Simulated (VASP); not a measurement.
# HfV2 (Fd-3m) in VASP: single point with PBEsol

Aim: the single point of HfV2 with PBEsol.

Everything below comes from runs of VASP 6.6.1. Logs are shortened: lines on timing, memory, paths and dates and some standing lists are left out, and cuts for length are marked.

## Step 1: The cell of the first run

The structure is cubic, space group Fd-3m (No. 227). Conventional cell: a = 7.213 Å, b = 7.213 Å, c = 7.213 Å, α = 90.00°, β = 90.00°, γ = 90.00°. Within 3.9 Å of Hf (site symmetry -43m) lie 12 V at 2.99 Å and 4 Hf at 3.12 Å. Within 3.4 Å of V (site symmetry -3m) lie 6 V at 2.55 Å and 6 Hf at 2.99 Å.

## Step 2: Single point, PBEsol, collinear spin (15.64 Å³/atom)

File INCAR:

```
SYSTEM = HfV2
PREC = Accurate ; ENCUT = 520
EDIFF = 1E-6 ; ISMEAR = 0
SIGMA = 0.05 ; LREAL = .False.
LASPH = .True. ; NELM = 150
ALGO = Normal ; ISIF = 2
LWAVE = .False. ; LCHARG = .False.
ISPIN = 2 ; MAGMOM = 0 0 0.05 0.05 0.05 0.05
LORBIT = 11 ; LMAXMIX = 4
GGA = PS ; NBANDS = 49
```

File KPOINTS:

```
Automatic mesh
0
Gamma
  8 8 8
  0 0 0
```

File POSCAR:

```
HfV2
1.0
    0.0000000000      3.6065214195      3.6065214195
    3.6065214195      0.0000000000      3.6065214195
    3.6065214195      3.6065214195      0.0000000000
Hf V
2 4
Direct
    0.5000000000      0.5000000000      0.5000000000
    0.7500000000      0.7500000000      0.7500000000
    0.1250000000      0.1250000000      0.1250000000
    0.6250000000      0.1250000000      0.1250000000
    0.1250000000      0.1250000000      0.6250000000
    0.1250000000      0.6250000000      0.1250000000
```

Potentials or basis: VASP PAW PBE potentials, release 64 (Hf_pv, V_sv).

The run is started by

```
> cat potpaw_PBE.64/Hf_pv/POTCAR potpaw_PBE.64/V_sv/POTCAR > POTCAR
> mpirun -np 1 vasp_std > vasp.out
```

OUTCAR:

```text
SYSTEM = HfV2
   PREC = Accurate
   ENCUT = 520
   EDIFF = 1E-6
   ISMEAR = 0
   LREAL = .False.
   LASPH = .True.
   NELM = 150
   ISIF = 2
   ISPIN = 2
   LORBIT = 11
   GGA = PS

 ion  position               nearest neighbor table
   1  0.500  0.500  0.500-   5 2.99   6 2.99   4 2.99   5 2.99   4 2.99   6 2.99   3 2.99   3 2.99
                             3 2.99   4 2.99   5 2.99   6 2.99   2 3.12   2 3.12   2 3.12   2 3.12
   2  0.750  0.750  0.750-   4 2.99   6 2.99   4 2.99   5 2.99   5 2.99   6 2.99   3 2.99   3 2.99
                             3 2.99   4 2.99   5 2.99   6 2.99   1 3.12   1 3.12   1 3.12   1 3.12
   3  0.125  0.125  0.125-   4 2.55   5 2.55   6 2.55   5 2.55   6 2.55   4 2.55   1 2.99   2 2.99
                             1 2.99   2 2.99   1 2.99   2 2.99
   4  0.625  0.125  0.125-   3 2.55   5 2.55   6 2.55   3 2.55   5 2.55   6 2.55   2 2.99   1 2.99
                             2 2.99   1 2.99   1 2.99   2 2.99
   5  0.125  0.125  0.625-   3 2.55   3 2.55   4 2.55   6 2.55   6 2.55   4 2.55   1 2.99   2 2.99
                             1 2.99   2 2.99   1 2.99   2 2.99
   6  0.125  0.625  0.125-   3 2.55   5 2.55   3 2.55   4 2.55   5 2.55   4 2.55   1 2.99   2 2.99
                             1 2.99   2 2.99   1 2.99   2 2.99

  LATTYP: Found a face centered cubic cell.
 ALAT       =     7.2130428390

  Lattice vectors:

 A1 = (   0.0000000000,   3.6065214195,   3.6065214195)
 A2 = (   3.6065214195,   0.0000000000,   3.6065214195)
 A3 = (   3.6065214195,   3.6065214195,   0.0000000000)

Analysis of symmetry for initial positions (statically):
=====================================================================
 Subroutine PRICEL returns:
 Original cell was already a primitive cell.

 Routine SETGRP: Setting up the symmetry group for a
 face centered cubic supercell.

 Subroutine GETGRP returns: Found 48 space group operations
 (whereof 24 operations were pure point group operations)
 out of a pool of 48 trial point group operations.

The static configuration has the point symmetry T_d .
 The point group associated with its full space group is O_h .

Analysis of symmetry for dynamics (positions and initial velocities):
=====================================================================
 Subroutine PRICEL returns:
 Original cell was already a primitive cell.

 Routine SETGRP: Setting up the symmetry group for a
 face centered cubic supercell.

 Subroutine GETGRP returns: Found 48 space group operations
 (whereof 24 operations were pure point group operations)
 out of a pool of 48 trial point group operations.

The dynamic configuration has the point symmetry T_d .
 The point group associated with its full space group is O_h .

Analysis of structural, dynamic, and magnetic symmetry:
=====================================================================
 Subroutine PRICEL returns:
 Original cell was already a primitive cell.

[... 160 lines left out ...]
  ---------------------------------------------------
  free energy    TOTEN  =       -59.37034386 eV

  energy without entropy =      -59.35316460  energy(sigma->0) =      -59.36175423

 E-fermi :   7.4837     XC(G=0): -12.5638

 val. band max:        7.4666036668   @ k =   0.3750   0.1250   0.0000
 cond. band min:       7.4890504487   @ k =   0.5000   0.2500   0.0000
 fundamental gap:      0.0224467819
 Fermi energy:         7.4836576152

 spin component 1

 k-point     1 :       0.0000    0.0000    0.0000
  band No.  band energies     occupation
      1     -55.6906      1.00000
      2     -55.4797      1.00000
      3     -55.4797      1.00000
      4     -55.4797      1.00000
      5     -30.2936      1.00000
      6     -29.8315      1.00000
[... 1213 lines left out ...]
     47      10.5031      0.00000
     48      10.6862      0.00000

 [... further k-points ...]

 spin component 2

 k-point     1 :       0.0000    0.0000    0.0000
  band No.  band energies     occupation
      1     -55.6885      1.00000
      2     -55.4776      1.00000
      3     -55.4776      1.00000
      4     -55.4776      1.00000
      5     -30.2914      1.00000
      6     -29.8294      1.00000
[... 1213 lines left out ...]
     47      10.5048      0.00000
     48      10.6883      0.00000

 [... further k-points ...]

 [bands above 48 left out]

------------------------ aborting loop because EDIFF is reached ----------------------------------------

  FORCE on cell =-STRESS in cart. coord.  units (eV):
  Direction    XX          YY          ZZ          XY          YZ          ZX
  --------------------------------------------------------------------------------------
  -------------------------------------------------------------------------------------
  Total        0.0033299      0.0033299      0.0033299      0.0000000      0.0000000      0.0000000
  in kB        0.0568655      0.0568655      0.0568655      0.0000000      0.0000000      0.0000000
  external PRESSURE =       0.0568655 kB  Pullay stress =       0.0000000 kB

 VOLUME and BASIS-vectors are now :
 -----------------------------------------------------------------------------
  energy-cutoff  :      520.00
  volume of cell :       93.82
      direct lattice vectors                 reciprocal lattice vectors
     0.000000000  3.606521419  3.606521419    -0.138637746  0.138637746  0.138637746
     3.606521419  0.000000000  3.606521419     0.138637746 -0.138637746  0.138637746
     3.606521419  3.606521419  0.000000000     0.138637746  0.138637746 -0.138637746

 POSITION                                       TOTAL-FORCE (eV/Angst)
 -----------------------------------------------------------------------------------
      3.60652      3.60652      3.60652        -0.000000     -0.000000     -0.000000
      5.40978      5.40978      5.40978         0.000000      0.000000      0.000000
      0.90163      0.90163      0.90163         0.000000     -0.000000      0.000000
      0.90163      2.70489      2.70489         0.000000     -0.000000      0.000000
      2.70489      2.70489      0.90163         0.000000     -0.000000      0.000000
      2.70489      0.90163      2.70489         0.000000     -0.000000      0.000000
 -----------------------------------------------------------------------------------
    total drift:                                0.000000      0.000000      0.000000

  FREE ENERGIE OF THE ION-ELECTRON SYSTEM (eV)
  ---------------------------------------------------
  free  energy   TOTEN  =       -59.3703438633 eV

  energy  without entropy=      -59.3531645999  energy(sigma->0) =      -59.36175423

 total charge

# of ion       s       p       d       tot
------------------------------------------
    1        0.390   6.449   1.646   8.485
    2        0.390   6.449   1.646   8.485
    3        2.367   6.202   3.162  11.732
    4        2.367   6.202   3.162  11.732
    5        2.367   6.202   3.162  11.732
    6        2.367   6.202   3.162  11.732
--------------------------------------------------
tot         10.248  37.707  15.943  63.897

 magnetization (x)

# of ion       s       p       d       tot
------------------------------------------
    1       -0.000   0.000   0.000   0.001
    2       -0.000   0.000   0.000   0.001
    3        0.000   0.000   0.002   0.002
    4        0.000   0.000   0.002   0.002
    5        0.000   0.000   0.002   0.002
    6        0.000   0.000   0.002   0.002
--------------------------------------------------
tot          0.000   0.002   0.008   0.010
```

OSZICAR:

```text
N       E                     dE             d eps       ncg     rms          rms(c)
DAV:   1     0.930779239677E+03    0.93078E+03   -0.41214E+04  5708   0.161E+03
DAV:   2    -0.170099260763E+02   -0.94779E+03   -0.92396E+03  5729   0.536E+02
DAV:   3    -0.642791631711E+02   -0.47269E+02   -0.44964E+02  7293   0.123E+02
DAV:   4    -0.658119811736E+02   -0.15328E+01   -0.15069E+01  6711   0.196E+01
DAV:   5    -0.658514247187E+02   -0.39444E-01   -0.39400E-01  6872   0.306E+00    0.104E+02
DAV:   6    -0.662244802025E+02   -0.37306E+00   -0.10112E+02  7176   0.452E+01    0.178E+01
DAV:   7    -0.636006232054E+02    0.26239E+01   -0.64336E+01  7577   0.364E+01    0.582E+01
DAV:   8    -0.593687335804E+02    0.42319E+01   -0.24450E+01  7227   0.199E+01    0.568E+00
DAV:   9    -0.593760216665E+02   -0.72881E-02   -0.57832E-01  6619   0.320E+00    0.238E+00
DAV:  10    -0.593718833155E+02    0.41384E-02   -0.27620E-02  6833   0.740E-01    0.844E-01
DAV:  11    -0.593709092679E+02    0.97405E-03   -0.10073E-02  7320   0.321E-01    0.116E+00
DAV:  12    -0.593704691135E+02    0.44015E-03   -0.10037E-03  6127   0.156E-01    0.336E-01
DAV:  13    -0.593703598822E+02    0.10923E-03   -0.17818E-04  7246   0.497E-02    0.649E-02
DAV:  14    -0.593703453168E+02    0.14565E-04   -0.13049E-04  6850   0.319E-02    0.197E-02
DAV:  15    -0.593703434865E+02    0.18303E-05   -0.73872E-06  5627   0.117E-02    0.149E-02
DAV:  16    -0.593703438633E+02   -0.37685E-06   -0.10085E-06  3566   0.366E-03
   1 F= -.59370344E+02 E0= -.59361754E+02  d E =-.171793E-01  mag=     0.0129
```

stdout:

```text
POSCAR found type information on POSCAR HfV
 POSCAR found :  2 types and       6 ions
 scaLAPACK will be used
 -----------------------------------------------------------------------------
|                                                                             |
|                                                                             |
|     You enforced a specific xc type in the INCAR file but a different       |
|     I HOPE YOU KNOW WHAT YOU ARE DOING!                                     |
|                                                                             |
 -----------------------------------------------------------------------------

 LDA part: xc-table for (Slater+PW92), standard interpolation
 POSCAR, INCAR and KPOINTS ok, starting setup
 FFT: planning ... GRIDC
 FFT: planning ... GRID_SOFT
 FFT: planning ... GRID
 WAVECAR not read
 entering main loop
```

It took 3.7 min on 1 thread of Intel Xeon Platinum 8488C (Sapphire Rapids), shared host; peak memory 0.4 GiB.

What came out:

```
Free energy                                           : -59.3703 eV
Pressure                                              : 0.0 GPa
Band gap on the k mesh                                : zero (filled and empty bands overlap)
Net moment                                            : 0.01 μB per cell
Valence electrons inside the program's atomic spheres : Hf 8.48; V 11.73
```

Caveat: the PAW data sets were made with another functional, which shifts forces and pressure a little; spin-orbit coupling is left out, which moves the levels of the heavy elements.

The gap in the log of VASP goes by the Fermi energy; the results here count the filled bands.